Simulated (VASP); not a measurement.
# AlSi27C28 (a cell with a defect) in VASP: further runs, part 2 of 2

VASP 6.6.1. The steps go on from the part before.

## 3. Single point, HSE06

POSCAR reads:

```
AlSi27C28                               
1.0
    1.5465940000      8.0363460000      0.0000000000
   -7.7329770000     -2.6787820000      0.0000000000
    0.0000000000      0.0000000000     10.1265810000
  Al              Si              C             
     1    27    28
Direct
     0.3335650464317366    0.6665892904477154    0.9378725969764971
     0.1899962189872134    0.2382638778580138    0.9393655016273155
     0.6218880817943303    0.5265849833355053    0.9392002848819127
     0.0487745200893157    0.8101547358972678    0.9393867623875025
     0.4734832197484077    0.0948891799200104    0.9392404980202306
     0.9051959609310453    0.3781500459597738    0.9392343208856292
     0.7618312005971989    0.9512581751926388    0.9393809722544895
     0.5235974905139820    0.9045404363438617    0.4373871303661871
     0.3811208469593670    0.4765608582016578    0.4373932465845816
     0.8107295189116669    0.7619907852127347    0.4380152659595375
     0.2382028150961916    0.0486822195253537    0.4379855037911199
     0.6667829222955762    0.3333919335109965    0.4383383189136074
     0.0956063676716636    0.6189855241244633    0.4374007419880646
     0.9514682535446022    0.1894394405788402    0.4379763211433802
     0.2860954817333877    0.8559429397664832    0.6873642022760861
     0.1443143561806736    0.4301019706979918    0.6874308014291496
     0.5701408451365828    0.7141829549006165    0.6874051391117466
     0.0001998526756980    0.0000627361874976    0.6891993264137589
     0.4288877203646989    0.2861159227868850    0.6891146364425718
     0.8575777017330687    0.5714183871328057    0.6891184796683808
     0.7141076532219097    0.1426894996383797    0.6891251742638902
     0.2853371164702392    0.8585267388494631    0.1869189131268442
     0.1415229151152745    0.4265137924829882    0.1869067090192780
     0.5735064020642185    0.7147234244798264    0.1869243810638650
     0.0000998416587928    0.9999186502485579    0.1875588731064688
     0.4288120354800904    0.2866265749187030    0.1874848249000768
     0.8581554949347403    0.5712656620783600    0.1874836389678475
     0.7134449313837693    0.1419151688490982    0.1874921241533009
     0.3335238638364600    0.6667621696153386    0.7411546099170383
     0.1907106417499473    0.2384445321429066    0.7503055833629559
     0.6196482317505244    0.5245100445295894    0.7502154893741633
     0.0480778067825558    0.8095626015617688    0.7503007425529525
     0.4757741482531686    0.0950808782357347    0.7502289505259728
     0.9051791314927752    0.3806467923778334    0.7502391487846185
     0.7618502832339032    0.9522253651766931    0.7503157719168502
     0.5234592701783610    0.9043645322868420    0.2497734031826114
     0.3811706288933298    0.4765829208793053    0.2497807019917720
     0.8113442635500062    0.7617291750739643    0.2510762479502689
     0.2383237335666379    0.0493896298822152    0.2510308623608729
     0.6668046343424744    0.3332947502964153    0.2501699959593998
     0.0957080074681279    0.6188340284230717    0.2497809994168887
     0.9506911569381448    0.1886916511761236    0.2510361342295336
     0.2854283662902943    0.8582695788547055    0.4993626650348739
     0.1418435169725095    0.4270842565716324    0.4994264748878393
     0.5730565198166824    0.7147354610813429    0.4994203078335517
     0.0001475051532141    0.0000574473181027    0.5015245008767054
     0.4290069711742083    0.2864963377295968    0.5011493454196273
     0.8576692708377649    0.5711691326887962    0.5011557772659281
     0.7137019285083401    0.1425321305646708    0.5011434789233442
     0.2832909298673234    0.8655810115461994    0.0034198837759023
     0.1345309060942212    0.4172982292821265    0.0034296116134167
     0.5827896602833980    0.7167650369851376    0.0034513757422852
     0.0001896187158209    0.9999068207462477    0.0002469145498152
     0.4304279192635804    0.2889341893319070    0.0003746978764525
     0.8589863742070596    0.5696319530850674    0.0003510318819459
     0.7111687690537142    0.1410606634301751    0.0003928930690342
```

INCAR.step1 reads:

```
ALGO     = Normal         # electronic algorithm
EDIFF    = 1E-5           # SCF threshold, eV
ENCUT    = 400            # plane-wave cutoff, eV
GGA      = PE             # functional
ICORELEVEL= 1            
ISIF     = 2              # what is computed and relaxed
ISMEAR   = 0              # smearing method
LASPH    = True           # aspherical terms in the spheres
LREAL    = Auto         
LWAVE    = True           # write WAVECAR
NBANDS   = 146            # bands
NELECT   = 224.0        
NELM     = 80             # most SCF steps
PREC     = Normal         # precision mode
SIGMA    = 0.01           # smearing width, eV
```

INCAR.step2 reads:

```
ALGO     = Normal         # electronic algorithm
EDIFF    = 1E-7           # SCF threshold, eV
ENCUT    = 400            # plane-wave cutoff, eV
GGA      = PE             # functional
HFSCREEN = 0.2            # screening, 1/A
ICORELEVEL= 1            
ISIF     = 2              # what is computed and relaxed
ISMEAR   = 0              # smearing method
ISTART   = 1            
LASPH    = True           # aspherical terms in the spheres
LCHARG   = False          # write CHGCAR
LHFCALC  = True           # exact exchange
LREAL    = Auto         
LWAVE    = False          # write WAVECAR
NBANDS   = 146            # bands
NELECT   = 224.0        
NELM     = 80             # most SCF steps
PREC     = Normal         # precision mode
PRECFOCK = Fast         
SIGMA    = 0.01           # smearing width, eV
```

KPOINTS reads:

```
k-points
0
Gamma
  1 1 1
```

Potentials or basis: VASP PAW PBE potentials, release 64 (Al, Si, C).

Run with:

```
cat potpaw_PBE.64/Al/POTCAR potpaw_PBE.64/Si/POTCAR potpaw_PBE.64/C/POTCAR > POTCAR
cp INCAR.step1 INCAR
mpirun -np 8 vasp_gam > vasp.out
cp INCAR.step2 INCAR
mpirun -np 8 vasp_gam > vasp.out
```

It took 67 s on 8 MPI ranks of Intel Xeon Platinum 8488C (Sapphire Rapids), shared host; peak memory 0.37 GiB.

Results (log left out):

```yaml
Free_energy: -480.2788 eV
Largest_force: 0.117 eV/Å
Band_gap_on_the_k_mesh: 4.51 eV, direct
```

Forces in eV/Å, atoms in the order of the input:
```
Al   0.002 -0.004  0.067
Si  -0.029  0.030  0.063
Si   0.007 -0.043  0.103
Si   0.046  0.005  0.058
Si   0.029  0.034  0.098
Si  -0.055  0.011  0.098
Si  -0.028 -0.041  0.061
Si   0.014 -0.011  0.066
Si  -0.017  0.000  0.071
Si   0.006  0.003  0.044
Si  -0.009 -0.003  0.044
Si   0.002  0.001  0.029
Si   0.009  0.020  0.065
Si   0.004 -0.006  0.050
Si   0.006  0.007 -0.093
Si  -0.009 -0.001 -0.101
Si   0.009 -0.007 -0.098
Si  -0.001 -0.002 -0.115
Si  -0.015 -0.019 -0.104
Si   0.000  0.021 -0.103
Si   0.016  0.003 -0.105
Si  -0.013 -0.005 -0.115
Si   0.006 -0.010 -0.111
Si   0.006  0.014 -0.110
Si  -0.001  0.003 -0.064
Si  -0.003  0.002 -0.115
Si   0.003  0.001 -0.117
Si  -0.002 -0.002 -0.114
C    0.005  0.000 -0.083
C    0.008  0.000 -0.003
C    0.003 -0.010 -0.004
C   -0.005 -0.003 -0.003
C    0.011  0.003 -0.005
C   -0.001  0.004 -0.005
C    0.007  0.002 -0.005
C   -0.016  0.006  0.020
C    0.010  0.016  0.019
C   -0.026 -0.010  0.010
C    0.025 -0.014  0.016
C    0.002 -0.001  0.018
C    0.001 -0.017  0.018
C    0.000  0.026  0.017
C    0.004  0.021  0.022
C   -0.020  0.000  0.015
C    0.015 -0.012  0.012
C    0.001  0.001  0.041
C    0.007 -0.006  0.040
C   -0.008  0.006  0.041
C    0.014  0.007  0.040
C   -0.054  0.028  0.061
C   -0.006 -0.066  0.057
C    0.050  0.026  0.052
C   -0.001 -0.001  0.066
C   -0.015 -0.044  0.028
C   -0.036  0.033  0.033
C    0.043  0.005  0.027
```

Levels at points of the mesh, in eV from the valence-band top:
| k point | band 109 | band 110 | band 111 | band 112 | band 113 | band 114 | band 115 | band 116 |
| --- | --- | --- | --- | --- | --- | --- | --- | --- |
| (0.00, 0.00, 0.00) | -0.63 | -0.06 | 0.00 | 0.00 | 4.51 | 4.51 | 4.57 | 4.64 |

Core levels (eV, on the scale of the bands):
```tsv
atom	levels
1 Al	1s -1495.2, 2s -92.8, 2p -54.3
2 Si	1s -1771.6, 2s -125.4, 2p -81.4
3 Si	1s -1771.6, 2s -125.4, 2p -81.4
4 Si	1s -1771.6, 2s -125.4, 2p -81.4
5 Si	1s -1771.6, 2s -125.4, 2p -81.4
6 Si	1s -1771.6, 2s -125.4, 2p -81.4
```

Caveat: the cell is charged against a uniform background, so pressure and absolute levels hang on convention; the PAW data sets were made with another functional, which shifts forces and pressure a little.
